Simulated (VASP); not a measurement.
# MgPt7 (Fm-3m) in VASP: further runs

The runs below take MgPt7 through single point, relaxation of cell and atoms, with r2SCAN.

All numbers are computed with VASP 6.6.1; they aren't measurements. Logs are shortened: lines on timing, memory, paths and dates and some standing lists are left out, and cuts for length are marked.

## 1. The cell of the first run

The structure is cubic, space group Fm-3m (No. 225). The conventional cell has a = 7.870 Å, b = 7.870 Å, c = 7.870 Å, α = 90.00°, β = 90.00°, γ = 90.00°. Mg (site symmetry m-3m) has 12 Pt at 2.78 Å within 3.7 Å. Pt (site symmetry mmm) has 2 Mg at 2.78 Å and 10 Pt at 2.78 Å within 3.7 Å. Within 3.7 Å of Pt (site symmetry m-3m) lie 12 Pt at 2.78 Å.

## 2. Single point, r2SCAN

Input file POSCAR:

```
MgPt7
1.0
    0.0000000000      3.9352024431      3.9352024431
    3.9352024431      0.0000000000      3.9352024431
    3.9352024431      3.9352024431      0.0000000000
Mg Pt
1 7
Direct
    0.0000000000      0.0000000000      0.0000000000
    0.5000000000      0.0000000000      0.0000000000
    0.0000000000      0.5000000000      0.5000000000
    0.0000000000      0.5000000000      0.0000000000
    0.5000000000      0.0000000000      0.5000000000
    0.0000000000      0.0000000000      0.5000000000
    0.5000000000      0.5000000000      0.0000000000
    0.5000000000      0.5000000000      0.5000000000
```

Input file INCAR.step1:

```
SYSTEM = MgPt7
PREC = Accurate
ENCUT = 660
ISMEAR = 0
SIGMA = 0.05
LREAL = .False.
LASPH = .True.
NELM = 120
NBANDS = 46
GGA = PE
ALGO = Normal
EDIFF = 1E-5
LWAVE = .True.
LCHARG = .False.
GGA_COMPAT = .False.
```

Input file INCAR.step2:

```
SYSTEM = MgPt7
PREC = Accurate
ENCUT = 660
EDIFF = 1E-6
ISMEAR = 0
SIGMA = 0.05
LREAL = .False.
LASPH = .True.
NELM = 120
ALGO = Normal
ISIF = 2
LWAVE = .False.
LCHARG = .False.
METAGGA = R2SCAN
LMIXTAU = .True.
NBANDS = 46
ISTART = 1
GGA_COMPAT = .False.
```

Input file KPOINTS:

```
Automatic mesh
0
Gamma
  6 6 6
  0 0 0
```

Potentials or basis: VASP PAW PBE potentials, release 64 (Mg, Pt).

Run with:

```bash
$ cat potpaw_PBE.64/Mg/POTCAR potpaw_PBE.64/Pt/POTCAR > POTCAR
$ cp INCAR.step1 INCAR
$ mpirun -np 1 vasp_std > vasp.out
$ cp INCAR.step2 INCAR
$ mpirun -np 1 vasp_std > vasp.out
```

OUTCAR:

```text
SYSTEM = MgPt7
   PREC = Accurate
   ENCUT = 660
   EDIFF = 1E-6
   ISMEAR = 0
   LREAL = .False.
   LASPH = .True.
   NELM = 120
   ISIF = 2
   METAGGA = R2SCAN
   ISTART = 1

 ion  position               nearest neighbor table
   1  0.000  0.000  0.000-   2 2.78   4 2.78   6 2.78   3 2.78   5 2.78   6 2.78   3 2.78   4 2.78
                             7 2.78   2 2.78   5 2.78   7 2.78
   2  0.500  0.000  0.000-   1 2.78   5 2.78   7 2.78   5 2.78   6 2.78   8 2.78   4 2.78   7 2.78
                             8 2.78   1 2.78   4 2.78   6 2.78
   3  0.000  0.500  0.500-   4 2.78   6 2.78   8 2.78   1 2.78   4 2.78   7 2.78   1 2.78   5 2.78
                             6 2.78   5 2.78   7 2.78   8 2.78
   4  0.000  0.500  0.000-   1 2.78   3 2.78   7 2.78   3 2.78   6 2.78   8 2.78   1 2.78   2 2.78
                             6 2.78   2 2.78   7 2.78   8 2.78
   5  0.500  0.000  0.500-   2 2.78   6 2.78   8 2.78   1 2.78   2 2.78   7 2.78   3 2.78   7 2.78
                             8 2.78   1 2.78   3 2.78   6 2.78
   6  0.000  0.000  0.500-   1 2.78   3 2.78   5 2.78   1 2.78   2 2.78   4 2.78   3 2.78   4 2.78
                             8 2.78   2 2.78   5 2.78   8 2.78
   7  0.500  0.500  0.000-   2 2.78   4 2.78   8 2.78   3 2.78   5 2.78   8 2.78   1 2.78   2 2.78
                             5 2.78   1 2.78   3 2.78   4 2.78
   8  0.500  0.500  0.500-   3 2.78   5 2.78   7 2.78   2 2.78   4 2.78   7 2.78   2 2.78   5 2.78
                             6 2.78   3 2.78   4 2.78   6 2.78

  LATTYP: Found a face centered cubic cell.
 ALAT       =     7.8704048862

  Lattice vectors:

 A1 = (   0.0000000000,   3.9352024431,   3.9352024431)
 A2 = (   3.9352024431,   0.0000000000,   3.9352024431)
 A3 = (   3.9352024431,   3.9352024431,   0.0000000000)

Analysis of symmetry for initial positions (statically):
=====================================================================
 Subroutine PRICEL returns:
 Original cell was already a primitive cell.

 Routine SETGRP: Setting up the symmetry group for a
 face centered cubic supercell.

 Subroutine GETGRP returns: Found 48 space group operations
 (whereof 48 operations were pure point group operations)
 out of a pool of 48 trial point group operations.

The static configuration has the point symmetry O_h .

Analysis of symmetry for dynamics (positions and initial velocities):
=====================================================================
 Subroutine PRICEL returns:
 Original cell was already a primitive cell.

 Routine SETGRP: Setting up the symmetry group for a
 face centered cubic supercell.

 Subroutine GETGRP returns: Found 48 space group operations
 (whereof 48 operations were pure point group operations)
 out of a pool of 48 trial point group operations.
[... 114 lines left out ...]
   PSTRESS=    0.0 pullay stress
   NELECT =      72.0000    total number of electrons
   NUPDOWN=      -1.0000    fix difference up-down
   EMIN   =  10.00;   EMAX   =-10.00  energy-range for DOS
   EFERMI =   0.00;   METHOD = LEGACY
   ISMEAR =     0;   SIGMA  =   0.05  broadening in eV -4-tet -1-fermi 0-gaus
   EFERMI_NEDOS =   21; number of points for ismear=-14 and -15
   IALGO  =     38    algorithm
   IMIX   =      4    mixing-type and parameters
     AMIX     =   0.40;   BMIX     =  1.00
     AMIX_MAG =   1.60;   BMIX_MAG =  1.00
  volume/ion in A,a.u.               =      15.23       102.81
  Fermi-wavevector in a.u.,A,eV,Ry     =   1.373647  2.595817 25.672929  1.886907
  Thomas-Fermi vector in A             =   2.499145
   LORBIT       =      0    0 simple, 1 ext, 2 COOP (PROOUT), +10 PAW based schemes
   METAGGA = R2SCAN    functional components
   LHFCALC =     F    Hartree Fock is set to
   AEXX    =    0.0000 exact exchange contribution
   IVDW    =     0    specifies the selected vdW correction
   LEPSILON=     F    determine dielectric tensor
   LRPA    =     F    only Hartree local field effects (RPA)
 non-spin polarized calculation
 Gauss-broadening in eV      SIGMA  =   0.05
  energy-cutoff  :      660.00
  volume of cell :      121.88
 maximum number of plane-waves:      4720
 NGX is ok and might be reduce to    48
   NGX = 23   NGY = 23   NGZ = 23

 number of electron      72.0000002 magnetization

 Free energy of the ion-electron system (eV)
  ---------------------------------------------------
  ext. energy  EPLUGINS =         0.00000000
  ---------------------------------------------------
  free energy    TOTEN  =      -367.44744277 eV

  energy without entropy =     -367.43253065  energy(sigma->0) =     -367.43998671

 E-fermi :  10.0661     XC(G=0): -14.0356

 val. band max:       10.0560450262   @ k =   0.3333   0.1667   0.0000
 cond. band min:      10.0719613165   @ k =   0.5000   0.3333   0.1667
 fundamental gap:      0.0159162903
 Fermi energy:        10.0660624176

 k-point     1 :       0.0000    0.0000    0.0000
  band No.  band energies     occupation
      1      -0.1850      2.00000
      2       2.7275      2.00000
      3       2.7506      2.00000
      4       2.7506      2.00000
      5       2.7506      2.00000
      6       3.1281      2.00000
[... 773 lines left out ...]
     45      17.9289      0.00000
     46      18.8082      0.00000

------------------------ aborting loop because EDIFF is reached ----------------------------------------

  FORCE on cell =-STRESS in cart. coord.  units (eV):
  Direction    XX          YY          ZZ          XY          YZ          ZX
  --------------------------------------------------------------------------------------
  -------------------------------------------------------------------------------------
  Total        0.3565372      0.3565372      0.3565372     -0.0000000      0.0000000      0.0000000
  in kB        4.6868841      4.6868841      4.6868841     -0.0000000      0.0000000      0.0000000
  external PRESSURE =       4.6868841 kB  Pullay stress =       0.0000000 kB

 VOLUME and BASIS-vectors are now :
 -----------------------------------------------------------------------------
  energy-cutoff  :      660.00
  volume of cell :      121.88
      direct lattice vectors                 reciprocal lattice vectors
     0.000000000  3.935202443  3.935202443    -0.127058266  0.127058266  0.127058266
     3.935202443  0.000000000  3.935202443     0.127058266 -0.127058266  0.127058266
     3.935202443  3.935202443  0.000000000     0.127058266  0.127058266 -0.127058266

 POSITION                                       TOTAL-FORCE (eV/Angst)
 -----------------------------------------------------------------------------------
      0.00000      0.00000      0.00000         0.000000      0.000000      0.000000
      0.00000      1.96760      1.96760         0.000000     -0.000000     -0.000000
      3.93520      1.96760      1.96760        -0.000000      0.000000     -0.000000
      1.96760      0.00000      1.96760        -0.000000      0.000000      0.000000
      1.96760      3.93520      1.96760        -0.000000      0.000000      0.000000
      1.96760      1.96760      0.00000         0.000000     -0.000000     -0.000000
      1.96760      1.96760      3.93520         0.000000     -0.000000     -0.000000
      3.93520      3.93520      3.93520         0.000000      0.000000      0.000000
 -----------------------------------------------------------------------------------
    total drift:                                0.000000      0.000000      0.000000

  FREE ENERGIE OF THE ION-ELECTRON SYSTEM (eV)
  ---------------------------------------------------
  free  energy   TOTEN  =      -367.4474427741 eV

  energy  without entropy=     -367.4325306475  energy(sigma->0) =     -367.43998671
```

OUTCAR.step1:

```text
SYSTEM = MgPt7
   PREC = Accurate
   ENCUT = 660
   ISMEAR = 0
   LREAL = .False.
   LASPH = .True.
[... 1026 lines left out ...]
      1.96760      1.96760      0.00000         0.000000     -0.000000     -0.000000
      1.96760      1.96760      3.93520        -0.000000     -0.000000      0.000000
      3.93520      3.93520      3.93520        -0.000000     -0.000000      0.000000
 -----------------------------------------------------------------------------------
    total drift:                                0.000000      0.000000      0.000000

  FREE ENERGIE OF THE ION-ELECTRON SYSTEM (eV)
  ---------------------------------------------------
  free  energy   TOTEN  =       -46.7489106156 eV

  energy  without entropy=      -46.7343283982  energy(sigma->0) =      -46.74161951
```

Wall time 3.8 min (1 thread of Intel Xeon 6975P-C (Granite Rapids), shared host); peak memory 0.41 GiB.

Results:

* Free energy: -367.4474 eV
* Pressure: 0.5 GPa
* Band gap on the k mesh: zero (bands 36 and 37 overlap by 0.81 eV)

Levels at points of the mesh, in eV from the Fermi level:
```tsv
k point	band 33	band 34	band 35	band 36	band 37	band 38	band 39	band 40
(0.00, 0.00, 0.00)	0.05	0.05	0.12	0.12	0.12	0.54	0.54	0.54
(0.50, 0.00, 0.00)	-1.55	0.06	0.06	0.16	0.20	1.20	2.68	2.68
(0.50, 0.50, 0.00)	-1.74	-1.71	-1.70	-0.92	0.54	1.13	1.21	1.91
```

Caveat: the PAW data sets were made with another functional, which shifts forces and pressure a little; spin-orbit coupling is left out, which moves the levels of the heavy elements.

## 3. Relaxation of cell and atoms, r2SCAN

Changes to POSCAR since step 2:

```diff
@@ -2,5 +2,5 @@
 1.0
-    0.0000000000      3.9352024431      3.9352024431
-    3.9352024431      0.0000000000      3.9352024431
-    3.9352024431      3.9352024431      0.0000000000
+    0.0000000000      3.9365240450      3.9365240450
+    3.9365240450      0.0000000000      3.9365240450
+    3.9365240450      3.9365240450      0.0000000000
 Mg Pt
```

Input file INCAR.step1:

```
SYSTEM = MgPt7
ALGO = Normal ; EDIFF = 1E-5
EDIFFG = -0.005 ; ENCUT = 660
GGA = PE ; GGA_COMPAT = .False.
IBRION = 2 ; ISIF = 3
ISMEAR = 0 ; LASPH = .True.
LCHARG = .False. ; LREAL = .False.
LWAVE = .True. ; NELM = 120
NELMIN = 4 ; NSW = 100
PREC = Accurate ; SIGMA = 0.05
```

Input file INCAR.step2:

```
SYSTEM = MgPt7
ALGO = Normal ; EDIFF = 1E-7
EDIFFG = -0.02 ; ENCUT = 660
GGA_COMPAT = .False. ; IBRION = 2
ISIF = 3 ; ISMEAR = 0
ISTART = 1 ; LASPH = .True.
LCHARG = .False. ; LMIXTAU = .True.
LREAL = .False. ; LWAVE = .False.
METAGGA = R2SCAN ; NELM = 120
NELMIN = 4 ; NSW = 80
PREC = Accurate ; SIGMA = 0.05
```

Input file KPOINTS:

```
k-points
0
Gamma
  6 6 6
  0 0 0
```

Potentials or basis: VASP PAW PBE potentials, release 64 (Mg, Pt).

Run with:

```bash
$ cat potpaw_PBE.64/Mg/POTCAR potpaw_PBE.64/Pt/POTCAR > POTCAR
$ cp INCAR.step1 INCAR
$ mpirun -np 1 vasp_std > vasp.out
$ cp INCAR.step2 INCAR
$ mpirun -np 1 vasp_std > vasp.out
```

Wall time 11 min (1 thread of Intel Xeon 6975P-C (Granite Rapids), shared host); peak memory 0.42 GiB.

It converged, with:

| Quantity | Value |
| --- | --- |
| Free energy | -367.4478 eV |
| Relaxed volume | 15.26 Å³/atom |
| Relaxed cell | a = 5.569 Å, b = 5.569 Å, c = 5.569 Å, α = 60.00°, β = 60.00°, γ = 60.00° |
| Space group after relaxing (to 0.1 Å) | Fm-3m (No. 225) |
| Energy gained by relaxing | 0.0 meV/atom |
| Ionic steps | 3 |
| Pressure after relaxing | 0.0 GPa |
| Band gap on the k mesh | zero (bands 36 and 37 overlap by 0.81 eV) |

Final structure:
```xyz
8
Lattice="0.0000 3.9376 3.9376 3.9376 0.0000 3.9376 3.9376 3.9376 0.0000" Properties=species:S:1:pos:R:3 pbc="T T T"
Mg    0.0000    0.0000    0.0000
Pt    0.0000    1.9688    1.9688
Pt    3.9376    1.9688    1.9688
Pt    1.9688    0.0000    1.9688
Pt    1.9688    3.9376    1.9688
Pt    1.9688    1.9688    0.0000
Pt    1.9688    1.9688    3.9376
Pt    3.9376    3.9376    3.9376
```

Levels at points of the mesh, in eV from the Fermi level:
```csv
k point,band 34,band 35,band 36,band 37,band 38,band 39
"(0.00, 0.00, 0.00)",0.05,0.12,0.12,0.12,0.54,0.54
"(0.50, 0.00, 0.00)",0.06,0.06,0.16,0.20,1.20,2.67
"(0.50, 0.50, 0.00)",-1.71,-1.70,-0.92,0.54,1.13,1.21
```

Caveat: the PAW data sets were made with another functional, which shifts forces and pressure a little; spin-orbit coupling is left out, which moves the levels of the heavy elements.
